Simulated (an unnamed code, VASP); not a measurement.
# Cross-check of Na3Sb (P6_3/mmc) between VASP and the unnamed code, part 2 of 2

One calculation is typed for both programs; each brings its own data sets. How far apart do they land? The cell is taken from a series of runs on this material, whose earlier steps may have relaxed, scaled, displaced or heated it; both programs get it as it stands.

VASP 6.6.1 and the unnamed code.

So far. Step 2 (unnamed code: single point, HSE06): The run ends at a pressure of 0.21 GPa, with forces up to 0.012 eV/Å.

## 3. VASP: single point, HSE06

Level of this step: HSE06; plane waves and PAW (Na_pv, Sb) (VASP).

The same cell, functional, mesh and smearing now go to VASP, with its own data sets.

Lines of VASP's logs that name or quote its potential files are left out.

The run reads the wave functions of an earlier VASP run, which isn't shown here.

Contents of INCAR:

```
SYSTEM = Na3Sb
PREC = Accurate
ENCUT = 400
EDIFF = 1E-06
NELM = 100
ISMEAR = -1
SIGMA = 0.01
LREAL = .FALSE.
ALGO = Normal
LHFCALC = .TRUE.
AEXX = 0.25
GGA = PE
HFSCREEN = 0.208
LASPH = .TRUE.
NBANDS = 34
PRECFOCK = Fast
LORBIT = 11
LWAVE = .FALSE.
LCHARG = .FALSE.
KPAR = 4
NCORE = 2
ISIF = 2
```

Contents of POSCAR:

```
Na3Sb
1.0
    5.3158597429      0.0000000000      0.0000000000
   -2.6579298715      4.6036695803      0.0000000000
    0.0000000000      0.0000000000      9.4584499049
Na Sb
6 2
Direct
    0.3333333333      0.6666666667      0.9174269922
    0.6666666667      0.3333333333      0.4174269922
    0.0000000000      0.0000000000      0.2500000000
    0.0000000000      0.0000000000      0.7500000000
    0.3333333333      0.6666666667      0.5825730078
    0.6666666667      0.3333333333      0.0825730078
    0.6666666667      0.3333333333      0.7500000000
    0.3333333333      0.6666666667      0.2500000000
```

Contents of KPOINTS:

```
Automatic mesh
0
Gamma
4 4 2
0 0 0
```

The projector-augmented-wave data sets are Na_pv and Sb (PBE family, release 64).

Started as:

```sh
$ mpirun -np 8 vasp_std
```

Numbers of over 12 decimals in the logs are rounded to 6 here.

Output:

```text
[banner, memory and clock lines left out]
running    8 mpi-ranks, on    1 nodes
 distrk:  each k-point on    2 cores,    4 groups
 distr:  one band on    2 cores,    1 groups

 POSCAR found type information on POSCAR NaSb
 POSCAR found :  2 types and       8 ions
 LDA part: xc-table for (Slater+PW92), standard interpolation
 found WAVECAR, reading the header
 POSCAR, INCAR and KPOINTS ok, starting setup
 FFT: planning ... GRIDC
 FFT: planning ... GRID_SOFT
 FFT: planning ... GRID
 reading WAVECAR
 the WAVECAR file was read successfully
 initial charge from wavefunction
 entering main loop
       N       E                     dE             d eps       ncg     rms          rms(c)
DAV:   1    -0.226659020983E+02   -0.22666E+02   -0.40682E+00   580   0.932E+00    0.245E+01
DAV:   2    -0.226911218278E+02   -0.25220E-01   -0.14783E-01   546   0.327E+00    0.160E+01
DAV:   3    -0.226870789516E+02    0.40429E-02   -0.78890E-03   682   0.878E-01    0.103E+01
DAV:   4    -0.226855604673E+02    0.15185E-02   -0.10962E-03   618   0.266E-01    0.615E+00
DAV:   5    -0.226851276506E+02    0.43282E-03   -0.35012E-04   586   0.110E-01    0.367E+00
DAV:   6    -0.226849937773E+02    0.13387E-03   -0.74975E-05   604   0.458E-02    0.218E+00
DAV:   7    -0.226849520654E+02    0.41712E-04   -0.18101E-05   504   0.212E-02    0.129E+00
DAV:   8    -0.226849406480E+02    0.11417E-04   -0.68330E-06   432   0.118E-02    0.761E-01
DAV:   9    -0.226849394942E+02    0.11538E-05   -0.29052E-06   434   0.721E-03    0.446E-01
DAV:  10    -0.226849409969E+02   -0.15027E-05   -0.11549E-06   404   0.449E-03    0.261E-01
DAV:  11    -0.226849425876E+02   -0.15907E-05   -0.45922E-07   278   0.288E-03    0.153E-01
DAV:  12    -0.226849438053E+02   -0.12177E-05   -0.26893E-07   276   0.234E-03    0.888E-02
DAV:  13    -0.226849446343E+02   -0.82903E-06   -0.11216E-07   276   0.167E-03
   1 F= -.22684945E+02 E0= -.22684945E+02  d E =-.315457E-12
```

Hardware: 8 MPI ranks of Intel Xeon Platinum 8488C (Sapphire Rapids), shared host.

From OUTCAR (step 3):

```text
ion  position               nearest neighbor table
   1  0.333  0.667  0.917-   8 3.15
   2  0.667  0.333  0.417-   7 3.15
   3  0.000  0.000  0.250-   8 3.07   8 3.07   8 3.07
   4  0.000  0.000  0.750-   7 3.07   7 3.07   7 3.07
   5  0.333  0.667  0.583-   8 3.15
   6  0.667  0.333  0.083-   7 3.15
   7  0.667  0.333  0.750-   4 3.07   4 3.07   4 3.07   6 3.15   2 3.15
   8  0.333  0.667  0.250-   3 3.07   3 3.07   3 3.07   5 3.15   1 3.15

  LATTYP: Found a hexagonal cell.
 ALAT       =     5.3158597429
 C/A-ratio  =     1.7792888380

 Subroutine GETGRP returns: Found 24 space group operations
 (whereof 12 operations were pure point group operations)

The static configuration has the point symmetry D_3d.
 The point group associated with its full space group is D_6h.

 Found      8 irreducible k-points:

   k-points           NKPTS =      8   k-points in BZ     NKDIM =     32   number of bands    NBANDS=     34

   dimension x,y,z NGX =    36 NGY =   36 NGZ =   64
   dimension x,y,z NGXF=    72 NGYF=   72 NGZF=  128

   ENCUT  =  400.0 eV  29.40 Ry    5.42 a.u.   8.67  8.67 15.42*2*pi/ulx,y,z

   NELECT =      52.0000    total number of electrons

 k-points in reciprocal lattice and weights: Automatic mesh
   0.00000000  0.00000000  0.00000000       0.031
   0.25000000  0.00000000  0.00000000       0.188
   0.50000000  0.00000000  0.00000000       0.094
   0.25000000  0.25000000  0.00000000       0.188
   0.00000000  0.00000000  0.50000000       0.031
   0.25000000  0.00000000  0.50000000       0.188
   0.50000000  0.00000000  0.50000000       0.094
   0.25000000  0.25000000  0.50000000       0.188

  exchange ACFDT corr.  =         0.00000000  see jH, gK, PRB 81, 115126

 average (electrostatic) potential at core
       1 -41.9233       2 -41.9233       3 -41.6455       4 -41.6455       5 -41.9233
       6 -41.9233       7 -85.3524       8 -85.3524

 E-fermi :   1.5696

 k-point     1 :       0.0000    0.0000    0.0000
  band No.  band energies     occupation
    ...
     22       1.0676      2.00000
     23       1.1355      2.00000
     24       1.1355      2.00000
     25       1.3158      2.00000
     26       1.3158      2.00000
     27       2.3534      0.00000
     28       3.9488      0.00000
     29       5.7576      0.00000
     30       5.8191      0.00000
     31       5.8191      0.00000
    ...

 k-point     2 :       0.2500    0.0000    0.0000
  band No.  band energies     occupation
    ...
     22      -0.2379      2.00000
     23       0.0269      2.00000
     24       0.7956      2.00000
     25       1.0002      2.00000
     26       1.1490      2.00000
     27       3.6184      0.00000
     28       4.4665      0.00000
     29       4.5952      0.00000
     30       5.6167      0.00000
     31       6.0389      0.00000
    ...

 k-point     3 :       0.5000    0.0000    0.0000
  band No.  band energies     occupation
    ...
     22      -0.7232      2.00000
     23      -0.0549      2.00000
     24       0.5478      2.00000
     25       0.5677      2.00000
     26       0.9702      2.00000
     27       3.6714      0.00000
     28       3.8072      0.00000
     29       4.2404      0.00000
     30       5.6244      0.00000
     31       6.0140      0.00000
    ...

  Total       -0.0910496     -0.0910496     -0.2364356      0.0000000      0.0000000      0.0000000
  in kB       -0.6302183     -0.6302183     -1.6365367      0.0000000      0.0000000      0.0000000
  external PRESSURE =      -0.9656578 kB  Pullay stress =       0.0000000 kB

  energy-cutoff  :      400.00
  volume of cell :      231.47
      direct lattice vectors                 reciprocal lattice vectors
     5.315859743  0.000000000  0.000000000     0.188116325  0.108609011  0.000000000
    -2.657929871  4.603669580  0.000000000     0.000000000  0.217218022  0.000000000
     0.000000000  0.000000000  9.458449905     0.000000000  0.000000000  0.105725569

 POSITION                                       TOTAL-FORCE (eV/Angst)
 -----------------------------------------------------------------------------------
     -0.00000      3.06911      8.67744         0.000000     -0.000000     -0.009772
      2.65793      1.53456      3.94821        -0.000000      0.000000     -0.009772
      0.00000      0.00000      2.36461         0.000000      0.000000      0.000000
      0.00000      0.00000      7.09384        -0.000000     -0.000000     -0.000000
     -0.00000      3.06911      5.51024         0.000000     -0.000000      0.009772
      2.65793      1.53456      0.78101        -0.000000      0.000000      0.009772
      2.65793      1.53456      7.09384         0.000000     -0.000000     -0.000000
     -0.00000      3.06911      2.36461        -0.000000      0.000000     -0.000000
 -----------------------------------------------------------------------------------
    total drift:                                0.000000     -0.000000      0.000000

  FREE ENERGIE OF THE ION-ELECTRON SYSTEM (eV)
  ---------------------------------------------------
  free  energy   TOTEN  =       -22.6849446343 eV

  energy  without entropy=      -22.6849446343  energy(sigma->0) =      -22.68494463

 total charge
# of ion       s       p       d       tot
------------------------------------------
    1        0.069   5.986   0.000   6.055
    2        0.069   5.986   0.000   6.055
    3        0.081   5.994   0.000   6.075
    4        0.081   5.994   0.000   6.075
    5        0.069   5.986   0.000   6.055
    6        0.069   5.986   0.000   6.055
    7        1.128   1.565   0.001   2.694
    8        1.128   1.565   0.001   2.694
--------------------------------------------------
tot          2.696  39.059   0.003  41.758

[... 3 further parts left out ...]
```

The k-mesh is coarse for exact exchange; levels may shift by about 0.1 eV on a finer one.

## 4. Side by side

Known differences besides the potentials themselves: exact exchange at q = 0 is treated differently, which shows on coarse meshes; VASP keeps PBE cores, the unnamed code makes them for the functional; the data sets hold 84 valence electrons in the unnamed code (on its PAW soft_1 files) and 52 in VASP; the cutoff is 420 eV in the unnamed code and 400 eV in VASP; VASP takes a coarser grid for exact exchange (PRECFOCK = Fast). Total energies have different zeros and are not compared.

The two programs side by side:

```tsv
quantity	unnamed code	VASP	difference
pressure (GPa)	0.21	-0.10	+0.31
gap on the k mesh (eV)	1.021	1.038	-0.016
```

The largest component of a force difference here is 2 meV/Å. A gap on the mesh is an upper bound, since the band edges may lie between its points.

## 5. What came out

| Property | Result |
| --- | --- |
| difference in gap on the k mesh (single point, HSE06) | -0.016 eV |

The difference in gap on the k mesh is -0.016 eV (single point, HSE06), within the 0.08 eV picked in this series as the mark of a large difference. The data sets hold unlike numbers of valence electrons (84 in the unnamed code and 52 in VASP), so part of the differences may come from the potentials. How closely two codes agree says nothing of how well the functional describes the real material.

[Lines on the potential files, build, host, timing and source positions are cut from VASP's logs without a mark.]

[Logs are printed without paths, hosts, clocks, repeated set-up lines and the standing remarks that a program may print on its own settings, such as how far it seeks lower states.]

[Hosts, paths, dates, database ids (printed as entryN), source tags and the programs' standing remarks are cut or masked in the printed files.]

[VASP runs that did not converge can be left out without a line of their own.]
